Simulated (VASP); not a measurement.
# Cs2AgSbBr6 (Fm-3m) in VASP: notebook, part 2 of 4

VASP 6.6.1. The steps go on from the part before.

### Step 3. Dielectric tensor, PBEsol

Input file INCAR:

```
PREC     = Accurate       # precision mode
ENCUT    = 520            # plane-wave cutoff, eV
EDIFF    = 1E-8           # SCF threshold, eV
ISMEAR   = 0              # smearing method
SIGMA    = 0.03           # smearing width, eV
LREAL    = F              # projectors in reciprocal space
LASPH    = T              # aspherical terms in the spheres
NELM     = 80             # most SCF steps
ALGO     = Normal         # electronic algorithm
ISIF     = 2              # what is computed and relaxed
LWAVE    = F              # write WAVECAR
LCHARG   = F              # write CHGCAR
GGA      = PS             # functional
LEPSILON = T              # dielectric tensor by DFPT
KPAR     = 4
```

Input file KPOINTS:

```
regular mesh
0
Monkhorst-Pack
  6 6 6
```

Input file POSCAR:

```
Cs2AgSbBr6                              
1.0
    0.0000000000      5.5420495213      5.5420495213
    5.5420495213      0.0000000000      5.5420495213
    5.5420495213      5.5420495213      0.0000000000
  Cs              Ag              Sb              Br            
     2     1     1     6
Direct
     0.7500000000000000    0.7500000000000000    0.7500000000000000
     0.2500000000000000    0.2500000000000000    0.2500000000000000
     0.5000000000000000    0.5000000000000000    0.5000000000000000
     0.0000000000000000    0.0000000000000000    0.0000000000000000
     0.7485775374942776    0.2514224625057224    0.2514224625057224
     0.2514224625057224    0.2514224625057224    0.7485775374942776
     0.2514224625057224    0.7485775374942776    0.7485775374942776
     0.2514224625057224    0.7485775374942776    0.2514224625057224
     0.7485775374942776    0.2514224625057224    0.7485775374942776
     0.7485775374942776    0.7485775374942776    0.2514224625057224
```

Potentials or basis: VASP PAW PBE potentials, release 64 (Cs_sv, Ag, Sb, Br).

On the command line:

```sh
$ cat potpaw_PBE.64/Cs_sv/POTCAR potpaw_PBE.64/Ag/POTCAR potpaw_PBE.64/Sb/POTCAR potpaw_PBE.64/Br/POTCAR > POTCAR
$ mpirun -np 4 vasp_std > vasp.out
```

OUTCAR:

```text
PREC = Accurate
   ENCUT = 520
   EDIFF = 1E-8
   ISMEAR = 0
   LREAL = F
   LASPH = T
   NELM = 80
   ISIF = 2
   GGA = PS
   LEPSILON = T

 ion  position               nearest neighbor table
   1  0.750  0.750  0.750-
   2  0.250  0.250  0.250-
   3  0.500  0.500  0.500-   5 2.76   6 2.76   7 2.76   8 2.76   9 2.76  10 2.76
   4  0.000  0.000  0.000-   5 2.79   6 2.79   7 2.79   8 2.79   9 2.79  10 2.79
   5  0.749  0.251  0.251-   3 2.76   4 2.79
   6  0.251  0.251  0.749-   3 2.76   4 2.79
   7  0.251  0.749  0.749-   3 2.76   4 2.79
   8  0.251  0.749  0.251-   3 2.76   4 2.79
   9  0.749  0.251  0.749-   3 2.76   4 2.79
  10  0.749  0.749  0.251-   3 2.76   4 2.79

  LATTYP: Found a face centered cubic cell.
 ALAT       =    11.0840990426

  Lattice vectors:

 A1 = (   0.0000000000,   5.5420495213,   5.5420495213)
 A2 = (   5.5420495213,   0.0000000000,   5.5420495213)
 A3 = (   5.5420495213,   5.5420495213,   0.0000000000)

Analysis of symmetry for initial positions (statically):
=====================================================================
 Subroutine PRICEL returns:
 Original cell was already a primitive cell.

 Routine SETGRP: Setting up the symmetry group for a
 face centered cubic supercell.

 Subroutine GETGRP returns: Found 48 space group operations
 (whereof 48 operations were pure point group operations)
 out of a pool of 48 trial point group operations.

[... 1413 lines left out ...]
     0.00038  0.00000 -0.00000
     0.00000  0.00038  0.00000
     0.00000  0.00000 -0.00013

 MACROSCOPIC STATIC DIELECTRIC TENSOR (including local field effects in DFT)
 ------------------------------------------------------
           6.063892    -0.000000    -0.000000
           0.000000     6.063892    -0.000000
          -0.000000    -0.000000     6.063892
 ------------------------------------------------------

 PIEZOELECTRIC TENSOR (including local field effects)  for field in x, y, z        (e  Angst)
          XX          YY          ZZ          XY          YZ          ZX
  --------------------------------------------------------------------------------
  x     0.00000     0.00000     0.00000     0.00000     0.00000     0.00000
  y     0.00000     0.00000     0.00000     0.00000     0.00000     0.00000
  z     0.00000     0.00000     0.00000     0.00000     0.00000     0.00000

 PIEZOELECTRIC TENSOR (including local field effects)  for field in x, y, z        (C/m^2)
          XX          YY          ZZ          XY          YZ          ZX
  --------------------------------------------------------------------------------
  x     0.00000     0.00000     0.00000     0.00000     0.00000     0.00000
  y     0.00000     0.00000     0.00000     0.00000     0.00000     0.00000
  z     0.00000     0.00000     0.00000     0.00000     0.00000     0.00000

 BORN EFFECTIVE CHARGES (including local field effects) (in |e|, cummulative output)
 ---------------------------------------------------------------------------------
 ion    1
    1     1.35222     0.00000     0.00000
    2     0.00000     1.35222     0.00000
    3    -0.00000     0.00000     1.35222
 ion    2
    1     1.35222     0.00000     0.00000
    2     0.00000     1.35222     0.00000
    3    -0.00000     0.00000     1.35222
 ion    3
    1     1.89751     0.00000     0.00000
    2     0.00000     1.89751     0.00000
    3    -0.00000     0.00000     1.89751
 ion    4
    1     4.98783     0.00000     0.00000
    2     0.00000     4.98783     0.00000
    3    -0.00000     0.00000     4.98783
 ion    5
[... 8 lines left out ...]
    1    -3.39224     0.00000     0.00000
    2     0.00000    -0.70133     0.00000
    3     0.00000     0.00000    -0.70133
 ion    8
    1    -0.70133     0.00000     0.00000
    2     0.00000    -3.39224     0.00000
    3    -0.00000     0.00000    -0.70133
 ion    9
    1    -0.70133     0.00000     0.00000
    2     0.00000    -3.39224     0.00000
    3    -0.00000     0.00000    -0.70133
 ion   10
    1    -0.70133     0.00000     0.00000
    2     0.00000    -0.70133     0.00000
    3    -0.00000     0.00000    -3.39224
```

OSZICAR:

```text
N       E                     dE             d eps       ncg     rms          rms(c)
[... 12 lines left out ...]
RMM:   7    -0.505717288253E+01   -0.86462E-02   -0.73431E-04  9514   0.942E-02    0.316E-02
RMM:   8    -0.505763893256E+01   -0.46605E-03    0.36863E-07  9154   0.247E-02    0.529E-03
RMM:   9    -0.505840046983E+01   -0.76154E-03    0.47990E-05  9608   0.808E-03    0.200E-03
RMM:  10    -0.505832070797E+01    0.79762E-04    0.51142E-05  9519   0.384E-03    0.849E-04
RMM:  11    -0.505831829853E+01    0.24094E-05    0.42604E-05  9924   0.138E-03    0.290E-04
RMM:  12    -0.505829583839E+01    0.22460E-04    0.40303E-05  9643   0.117E-03    0.961E-05
RMM:  13    -0.505829564963E+01    0.18875E-06    0.36678E-05  9313   0.950E-04    0.303E-05
RMM:  14    -0.505829465211E+01    0.99752E-06    0.31781E-05  8171   0.923E-04    0.149E-05
RMM:  15    -0.505829471047E+01   -0.58356E-07    0.32644E-05  8004   0.918E-04    0.207E-06
```

stdout:

```text
POSCAR found type information on POSCAR CsAgSbBr
 POSCAR found :  4 types and      10 ions
 scaLAPACK will be used
 -----------------------------------------------------------------------------
|                                                                             |
[... 46 lines left out ...]
 dielectric tensor                  component  3 :    -0.010     0.069     6.965
 Linear response to external field, progress :
  Direction:   1
 dielectric tensor                  component  1 :     6.064    -0.009    -0.011
 Linear response to external field, progress :
  Direction:   2
 dielectric tensor                  component  2 :    -0.002     6.064    -0.018
 Linear response to external field, progress :
  Direction:   3
 dielectric tensor                  component  3 :     0.053    -0.073     6.064
 Born effective charges drift removed
```

Wall time 24 min (4 MPI ranks of Intel Xeon 6975P-C (Granite Rapids), shared host); peak memory 2.3 GiB.

What came out:

| Quantity | Value |
| --- | --- |
| Electronic dielectric tensor (diagonal) | 6.06 |
| Born charges (mean of the diagonal) | Cs +1.35; Ag +1.90; Sb +4.99; Br -1.60 e |

Electronic dielectric tensor:
```
6.06 0.00 0.00
0.00 6.06 0.00
0.00 0.00 6.06
```

Born effective charge tensors (e):
atom 1, Cs
```
1.35 0.00 0.00
0.00 1.35 0.00
0.00 0.00 1.35
```
atom 2, Cs
```
1.35 0.00 0.00
0.00 1.35 0.00
0.00 0.00 1.35
```
atom 3, Ag
```
1.90 0.00 0.00
0.00 1.90 0.00
0.00 0.00 1.90
```
atom 4, Sb
```
4.99 0.00 0.00
0.00 4.99 0.00
0.00 0.00 4.99
```
atom 5, Br
```
-3.39  0.00  0.00
 0.00 -0.70  0.00
 0.00  0.00 -0.70
```
atom 6, Br
```
-0.70  0.00  0.00
 0.00 -0.70  0.00
 0.00  0.00 -3.39
```
atom 7, Br
```
-3.39  0.00  0.00
 0.00 -0.70  0.00
 0.00  0.00 -0.70
```
atom 8, Br
```
-0.70  0.00  0.00
 0.00 -3.39  0.00
 0.00  0.00 -0.70
```
atom 9, Br
```
-0.70  0.00  0.00
 0.00 -3.39  0.00
 0.00  0.00 -0.70
```
atom 10, Br
```
-0.70  0.00  0.00
 0.00 -0.70  0.00
 0.00  0.00 -3.39
```

 The run has no spin-orbit coupling, so splittings on Cs, Sb are missing.

(Continued in part 3 of 4.)
